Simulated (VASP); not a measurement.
# SrCd (Pm-3m) in VASP: single point with r2SCAN

Aim: the single point of SrCd with r2SCAN.

Everything below comes from runs of VASP 6.6.1. Logs are shortened: lines on timing, memory, paths and dates and some standing lists are left out, and cuts for length are marked.

**1. The crystal as given**

Symmetry: Pm-3m, No. 221, cubic system. The conventional cell has a = 4.003 Å, b = 4.003 Å, c = 4.003 Å, α = 90.00°, β = 90.00°, γ = 90.00°. Around Sr (site symmetry m-3m) lie 8 Cd at 3.47 Å. Cd (site symmetry m-3m) has 8 Sr at 3.47 Å as nearest neighbours.

**2. Single point, r2SCAN**

POSCAR

```
SrCd
1.0
    4.0030000000      0.0000000000      0.0000000000
    0.0000000000      4.0030000000      0.0000000000
    0.0000000000      0.0000000000      4.0030000000
Sr Cd
1 1
Direct
    0.5000000000      0.5000000000      0.5000000000
    0.0000000000      0.0000000000      0.0000000000
```

INCAR.step1

```
SYSTEM = SrCd
ALGO = Normal ; EDIFF = 1E-4
ENCUT = 520 ; GGA = PE
ISMEAR = 0 ; LASPH = .TRUE.
LCHARG = .FALSE. ; LREAL = .FALSE.
LWAVE = .TRUE. ; NBANDS = 18
NELM = 100 ; PREC = Accurate
SIGMA = 0.15
```

INCAR.step2

```
SYSTEM = SrCd
ALGO = Normal ; EDIFF = 1E-6
ENCUT = 520 ; ISIF = 2
ISMEAR = 0 ; ISTART = 1
LASPH = .TRUE. ; LCHARG = .FALSE.
LMIXTAU = .TRUE. ; LREAL = .FALSE.
LWAVE = .FALSE. ; METAGGA = R2SCAN
NBANDS = 18 ; NELM = 100
PREC = Accurate ; SIGMA = 0.15
```

KPOINTS

```
k-points
0
G
  12 12 12
  0 0 0
```

Potentials or basis: VASP PAW PBE potentials, release 64 (Sr_sv, Cd).

Command:

```
$ cat potpaw_PBE.64/Sr_sv/POTCAR potpaw_PBE.64/Cd/POTCAR > POTCAR
$ cp INCAR.step1 INCAR
$ mpirun -np 1 vasp_std > vasp.out
$ cp INCAR.step2 INCAR
$ mpirun -np 1 vasp_std > vasp.out
```

OUTCAR:

```text
SYSTEM = SrCd
   EDIFF = 1E-6
   ENCUT = 520
   ISIF = 2
   ISMEAR = 0
   ISTART = 1
   LASPH = .TRUE.
   LREAL = .FALSE.
   METAGGA = R2SCAN
   NELM = 100
   PREC = Accurate

 ion  position               nearest neighbor table
   1  0.500  0.500  0.500-   2 3.47   2 3.47   2 3.47   2 3.47   2 3.47   2 3.47   2 3.47   2 3.47

   2  0.000  0.000  0.000-   1 3.47   1 3.47   1 3.47   1 3.47   1 3.47   1 3.47   1 3.47   1 3.47

  LATTYP: Found a simple cubic cell.
 ALAT       =     4.0030000000

  Lattice vectors:

 A1 = (   4.0030000000,   0.0000000000,   0.0000000000)
 A2 = (   0.0000000000,   4.0030000000,   0.0000000000)
 A3 = (   0.0000000000,   0.0000000000,   4.0030000000)

Analysis of symmetry for initial positions (statically):
=====================================================================
 Subroutine PRICEL returns:
 Original cell was already a primitive cell.

 Routine SETGRP: Setting up the symmetry group for a
 simple cubic supercell.

 Subroutine GETGRP returns: Found 48 space group operations
 (whereof 48 operations were pure point group operations)
 out of a pool of 48 trial point group operations.

The static configuration has the point symmetry O_h .

Analysis of symmetry for dynamics (positions and initial velocities):
=====================================================================
 Subroutine PRICEL returns:
 Original cell was already a primitive cell.

 Routine SETGRP: Setting up the symmetry group for a
 simple cubic supercell.

 Subroutine GETGRP returns: Found 48 space group operations
 (whereof 48 operations were pure point group operations)
 out of a pool of 48 trial point group operations.

The dynamic configuration has the point symmetry O_h .

 Subroutine INISYM returns: Found 48 space group operations
 (whereof 48 operations are pure point group operations),
 and found     1 'primitive' translations

----------------------------------------------------------------------------------------

                                     Primitive cell

  volume of cell :      64.1441

  direct lattice vectors                    reciprocal lattice vectors
     4.003000000  0.000000000  0.000000000     0.249812641  0.000000000  0.000000000
     0.000000000  4.003000000  0.000000000     0.000000000  0.249812641  0.000000000
     0.000000000  0.000000000  4.003000000     0.000000000  0.000000000  0.249812641

  length of vectors
     4.003000000  4.003000000  4.003000000     0.249812641  0.249812641  0.249812641

  position of ions in fractional coordinates (direct lattice)
     0.500000000  0.500000000  0.500000000
     0.000000000  0.000000000  0.000000000

  ion indices of the primitive-cell ions
   primitive index   ion index
                 1           1
                 2           2

----------------------------------------------------------------------------------------

 KPOINTS: k-points

Automatic generation of k-mesh.
 Grid dimensions read from file:
 generate k-points for:   12   12   12

 Generating k-lattice:

  Cartesian coordinates                     Fractional coordinates (reciprocal lattice)
     0.020817720  0.000000000  0.000000000     0.083333333  0.000000000  0.000000000
     0.000000000  0.020817720  0.000000000     0.000000000  0.083333333  0.000000000
     0.000000000  0.000000000  0.020817720     0.000000000  0.000000000  0.083333333

  Length of vectors
     0.020817720  0.020817720  0.020817720

  Shift w.r.t. Gamma in fractional coordinates (k-lattice)
     0.000000000  0.000000000  0.000000000

 Subroutine IBZKPT returns following result:
 ===========================================

 Found     84 irreducible k-points:

 Following reciprocal coordinates:
            Coordinates               Weight
  0.000000  0.000000  0.000000      1.000000
  0.083333  0.000000  0.000000      6.000000
  0.166667  0.000000  0.000000      6.000000
  0.250000  0.000000  0.000000      6.000000
  0.333333  0.000000  0.000000      6.000000
  0.416667  0.000000  0.000000      6.000000
[... 16 lines left out ...]
  0.333333  0.333333  0.000000     12.000000
  0.416667  0.333333  0.000000     24.000000
 [... further k-points ...]
   k-points           NKPTS =     84   k-points in BZ     NKDIM =     84   number of bands    NBANDS=     18
   number of dos      NEDOS =    301   number of ions     NIONS =      2
   total plane-waves  NPLWV =  27000
   dimension x,y,z NGX =    30 NGY =   30 NGZ =   30
   dimension x,y,z NGXF=    60 NGYF=   60 NGZF=   60
   ions per type =               1   1
   NGX,Y,Z   is equivalent  to a cutoff of  12.46, 12.46, 12.46 a.u.
   NGXF,Y,Z  is equivalent  to a cutoff of  24.92, 24.92, 24.92 a.u.
 SYSTEM =  SrCd
   PREC   = accura    normal or accurate (medium, high low for compatibility)
   ISTART =      1    job   : 0-new  1-cont  2-samecut
   ICHARG =      0    charge: 1-file 2-atom 10-const
   ISPIN  =      1    spin polarized calculation?
   LNONCOLLINEAR =      F non collinear calculations
   LSORBIT =      F    spin-orbit coupling
   LASPH  =      T    aspherical Exc in radial PAW
   ENCUT  =  520.0 eV  38.22 Ry    6.18 a.u.   7.44  7.44  7.44*2*pi/ulx,y,z
   NELM   =    100;   NELMIN=  2; NELMDL=  0     # of ELM steps
   EDIFF  = 0.1E-05   stopping-criterion for ELM
   LREAL  =      F    real-space projection
   EDIFFG = 0.1E-04   stopping-criterion for IOM
   NSW    =      0    number of steps for IOM
   IBRION =     -1    ionic relax: 0-MD 1-quasi-New 2-CG
   NFREE  =      0    steps in history (QN), initial steepest desc. (CG)
   ISIF   =      2    stress and relaxation
   ISYM   =      2    0-nonsym 1-usesym 2-fastsym
   POTIM  = 0.5000    time-step for ionic-motion
   TEBEG  =    0.0;   TEEND  =   0.0 temperature during run
   PSTRESS=    0.0 pullay stress
   NELECT =      22.0000    total number of electrons
   NUPDOWN=      -1.0000    fix difference up-down
   EMIN   =  10.00;   EMAX   =-10.00  energy-range for DOS
   EFERMI =   0.00;   METHOD = LEGACY
   ISMEAR =     0;   SIGMA  =   0.15  broadening in eV -4-tet -1-fermi 0-gaus
   EFERMI_NEDOS =   21; number of points for ismear=-14 and -15
   IALGO  =     38    algorithm
   IMIX   =      4    mixing-type and parameters
     AMIX     =   0.40;   BMIX     =  1.00
     AMIX_MAG =   1.60;   BMIX_MAG =  1.00
  volume/ion in A,a.u.               =      32.07       216.43
  Fermi-wavevector in a.u.,A,eV,Ry     =   1.145944  2.165521 17.867009  1.313188
  Thomas-Fermi vector in A             =   2.282631
   LORBIT       =      0    0 simple, 1 ext, 2 COOP (PROOUT), +10 PAW based schemes
   METAGGA = R2SCAN    functional components
   LHFCALC =     F    Hartree Fock is set to
   AEXX    =    0.0000 exact exchange contribution
   IVDW    =     0    specifies the selected vdW correction
   LEPSILON=     F    determine dielectric tensor
   LRPA    =     F    only Hartree local field effects (RPA)
 non-spin polarized calculation
 Gauss-broadening in eV      SIGMA  =   0.15
  energy-cutoff  :      520.00
  volume of cell :       64.14
 maximum number of plane-waves:      1759
 NGX is ok and might be reduce to    30
   NGX = 15   NGY = 15   NGZ = 15

 number of electron      21.9999998 magnetization

 Free energy of the ion-electron system (eV)
  ---------------------------------------------------
  ext. energy  EPLUGINS =         0.00000000
  ---------------------------------------------------
  free energy    TOTEN  =       -35.90030920 eV

  energy without entropy =      -35.88395183  energy(sigma->0) =      -35.89213051

 E-fermi :   2.3011     XC(G=0):  -9.7223

 val. band max:        2.2930666900   @ k =   0.5000   0.4167   0.0833
 cond. band min:       2.3137362928   @ k =   0.4167   0.3333   0.2500
 fundamental gap:      0.0206696028
 Fermi energy:         2.3011214787

 k-point     1 :       0.0000    0.0000    0.0000
  band No.  band energies     occupation
      1     -34.9467      2.00000
      2     -16.2697      2.00000
      3     -16.2697      2.00000
      4     -16.2697      2.00000
      5      -6.7600      2.00000
      6      -6.7600      2.00000
[... 10 lines left out ...]
     17       7.9097      0.00000
     18       7.9097      0.00000

 k-point     2 :       0.0833    0.0000    0.0000
  band No.  band energies     occupation
      1     -34.9459      2.00000
      2     -16.2852      2.00000
      3     -16.2685      2.00000
      4     -16.2685      2.00000
      5      -6.7581      2.00000
      6      -6.7474      2.00000
[... 10 lines left out ...]
     17       8.2066      0.00000
     18       8.2066      0.00000

 k-point     3 :       0.1667    0.0000    0.0000
  band No.  band energies     occupation
      1     -34.9437      2.00000
      2     -16.3273      2.00000
      3     -16.2653      2.00000
      4     -16.2653      2.00000
      5      -6.7528      2.00000
      6      -6.7132      2.00000
[... 10 lines left out ...]
     17       8.8192      0.00000
     18       8.8192      0.00000

 k-point     4 :       0.2500    0.0000    0.0000
  band No.  band energies     occupation
      1     -34.9407      2.00000
      2     -16.3840      2.00000
      3     -16.2610      2.00000
      4     -16.2610      2.00000
      5      -6.7457      2.00000
      6      -6.6667      2.00000
[... 10 lines left out ...]
     17       9.5486      0.00000
     18       9.5486      0.00000

 k-point     5 :       0.3333    0.0000    0.0000
  band No.  band energies     occupation
      1     -34.9377      2.00000
      2     -16.4398      2.00000
      3     -16.2567      2.00000
      4     -16.2567      2.00000
      5      -6.7385      2.00000
      6      -6.6217      2.00000
[... 10 lines left out ...]
     17      10.2334      0.00000
     18      10.3592      0.00000

 k-point     6 :       0.4167    0.0000    0.0000
  band No.  band energies     occupation
      1     -34.9354      2.00000
      2     -16.4802      2.00000
      3     -16.2535      2.00000
      4     -16.2535      2.00000
      5      -6.7333      2.00000
      6      -6.6283      2.00000
[... 10 lines left out ...]
     17       9.7832      0.00000
     18      11.2964      0.00000

 k-point     7 :       0.5000    0.0000    0.0000
  band No.  band energies     occupation
      1     -34.9346      2.00000
      2     -16.4948      2.00000
      3     -16.2523      2.00000
      4     -16.2523      2.00000
      5      -6.7314      2.00000
      6      -6.6307      2.00000
[... 10 lines left out ...]
     17       9.6265      0.00000
     18      10.8880      0.00000

 k-point     8 :       0.0833    0.0833    0.0000
  band No.  band energies     occupation
      1     -34.9451      2.00000
      2     -16.2856      2.00000
      3     -16.2823      2.00000
      4     -16.2673      2.00000
      5      -6.7510      2.00000
      6      -6.7401      2.00000
[... 10 lines left out ...]
     17       8.2147      0.00000
     18       8.5478      0.00000
[... 229 lines left out ...]
     17       8.3147      0.00000
     18      10.6010      0.00000

 k-point    20 :       0.3333    0.2500    0.0000
  band No.  band energies     occupation
      1     -34.9318      2.00000
      2     -16.4225      2.00000
      3     -16.3612      2.00000
      4     -16.2457      2.00000
      5      -6.6934      2.00000
      6      -6.6764      2.00000
[... 10 lines left out ...]
     17       8.5314      0.00000
     18      10.7477      0.00000

 k-point    21 :       0.4167    0.2500    0.0000
  band No.  band energies     occupation
      1     -34.9297      2.00000
      2     -16.4604      2.00000
      3     -16.3561      2.00000
      4     -16.2420      2.00000
      5      -6.6908      2.00000
      6      -6.6887      2.00000
[... 10 lines left out ...]
     17       8.9617      0.00000
     18      10.2543      0.00000

 k-point    22 :       0.5000    0.2500    0.0000
  band No.  band energies     occupation
      1     -34.9289      2.00000
      2     -16.4742      2.00000
      3     -16.3542      2.00000
      4     -16.2406      2.00000
      5      -6.6959      2.00000
      6      -6.6872      2.00000
[... 10 lines left out ...]
     17       9.6366      0.00000
     18       9.6451      0.00000

 k-point    23 :       0.3333    0.3333    0.0000
  band No.  band energies     occupation
      1     -34.9289      2.00000
      2     -16.4178      2.00000
      3     -16.4083      2.00000
      4     -16.2403      2.00000
      5      -6.7021      2.00000
      6      -6.6825      2.00000
[... 10 lines left out ...]
     17       8.5337      0.00000
     18      10.2818      0.00000

 k-point    24 :       0.4167    0.3333    0.0000
  band No.  band energies     occupation
      1     -34.9268      2.00000
      2     -16.4504      2.00000
      3     -16.4063      2.00000
      4     -16.2362      2.00000
      5      -6.7203      2.00000
      6      -6.6773      2.00000
[... 10 lines left out ...]
     17       8.8784      0.00000
     18       9.8287      0.00000

 [... further k-points ...]

------------------------ aborting loop because EDIFF is reached ----------------------------------------

  FORCE on cell =-STRESS in cart. coord.  units (eV):
  Direction    XX          YY          ZZ          XY          YZ          ZX
  --------------------------------------------------------------------------------------
  -------------------------------------------------------------------------------------
  Total        0.3287591      0.3287591      0.3287591      0.0000000      0.0000000      0.0000000
  in kB        8.2116712      8.2116712      8.2116712      0.0000000      0.0000000      0.0000000
  external PRESSURE =       8.2116712 kB  Pullay stress =       0.0000000 kB

 VOLUME and BASIS-vectors are now :
 -----------------------------------------------------------------------------
  energy-cutoff  :      520.00
  volume of cell :       64.14
      direct lattice vectors                 reciprocal lattice vectors
     4.003000000  0.000000000  0.000000000     0.249812641  0.000000000  0.000000000
     0.000000000  4.003000000  0.000000000     0.000000000  0.249812641  0.000000000
     0.000000000  0.000000000  4.003000000     0.000000000  0.000000000  0.249812641

 POSITION                                       TOTAL-FORCE (eV/Angst)
 -----------------------------------------------------------------------------------
      2.00150      2.00150      2.00150         0.000000      0.000000      0.000000
      0.00000      0.00000      0.00000         0.000000      0.000000      0.000000
 -----------------------------------------------------------------------------------
    total drift:                                0.000000      0.000000     -0.000000

  FREE ENERGIE OF THE ION-ELECTRON SYSTEM (eV)
  ---------------------------------------------------
  free  energy   TOTEN  =       -35.9003091975 eV

  energy  without entropy=      -35.8839518264  energy(sigma->0) =      -35.89213051
```

Run time: 4.6 min. Hardware: 1 thread of Intel Xeon Platinum 8375C at 2.90GHz (Ice Lake), shared host; peak memory 0.24 GiB.

What came out:

```
Free energy            : -35.9003 eV
Pressure               : 0.8 GPa
Band gap on the k mesh : none (metal or under the smearing width)
```

Caveat: the PAW data sets were made with another functional, which shifts forces and pressure a little.
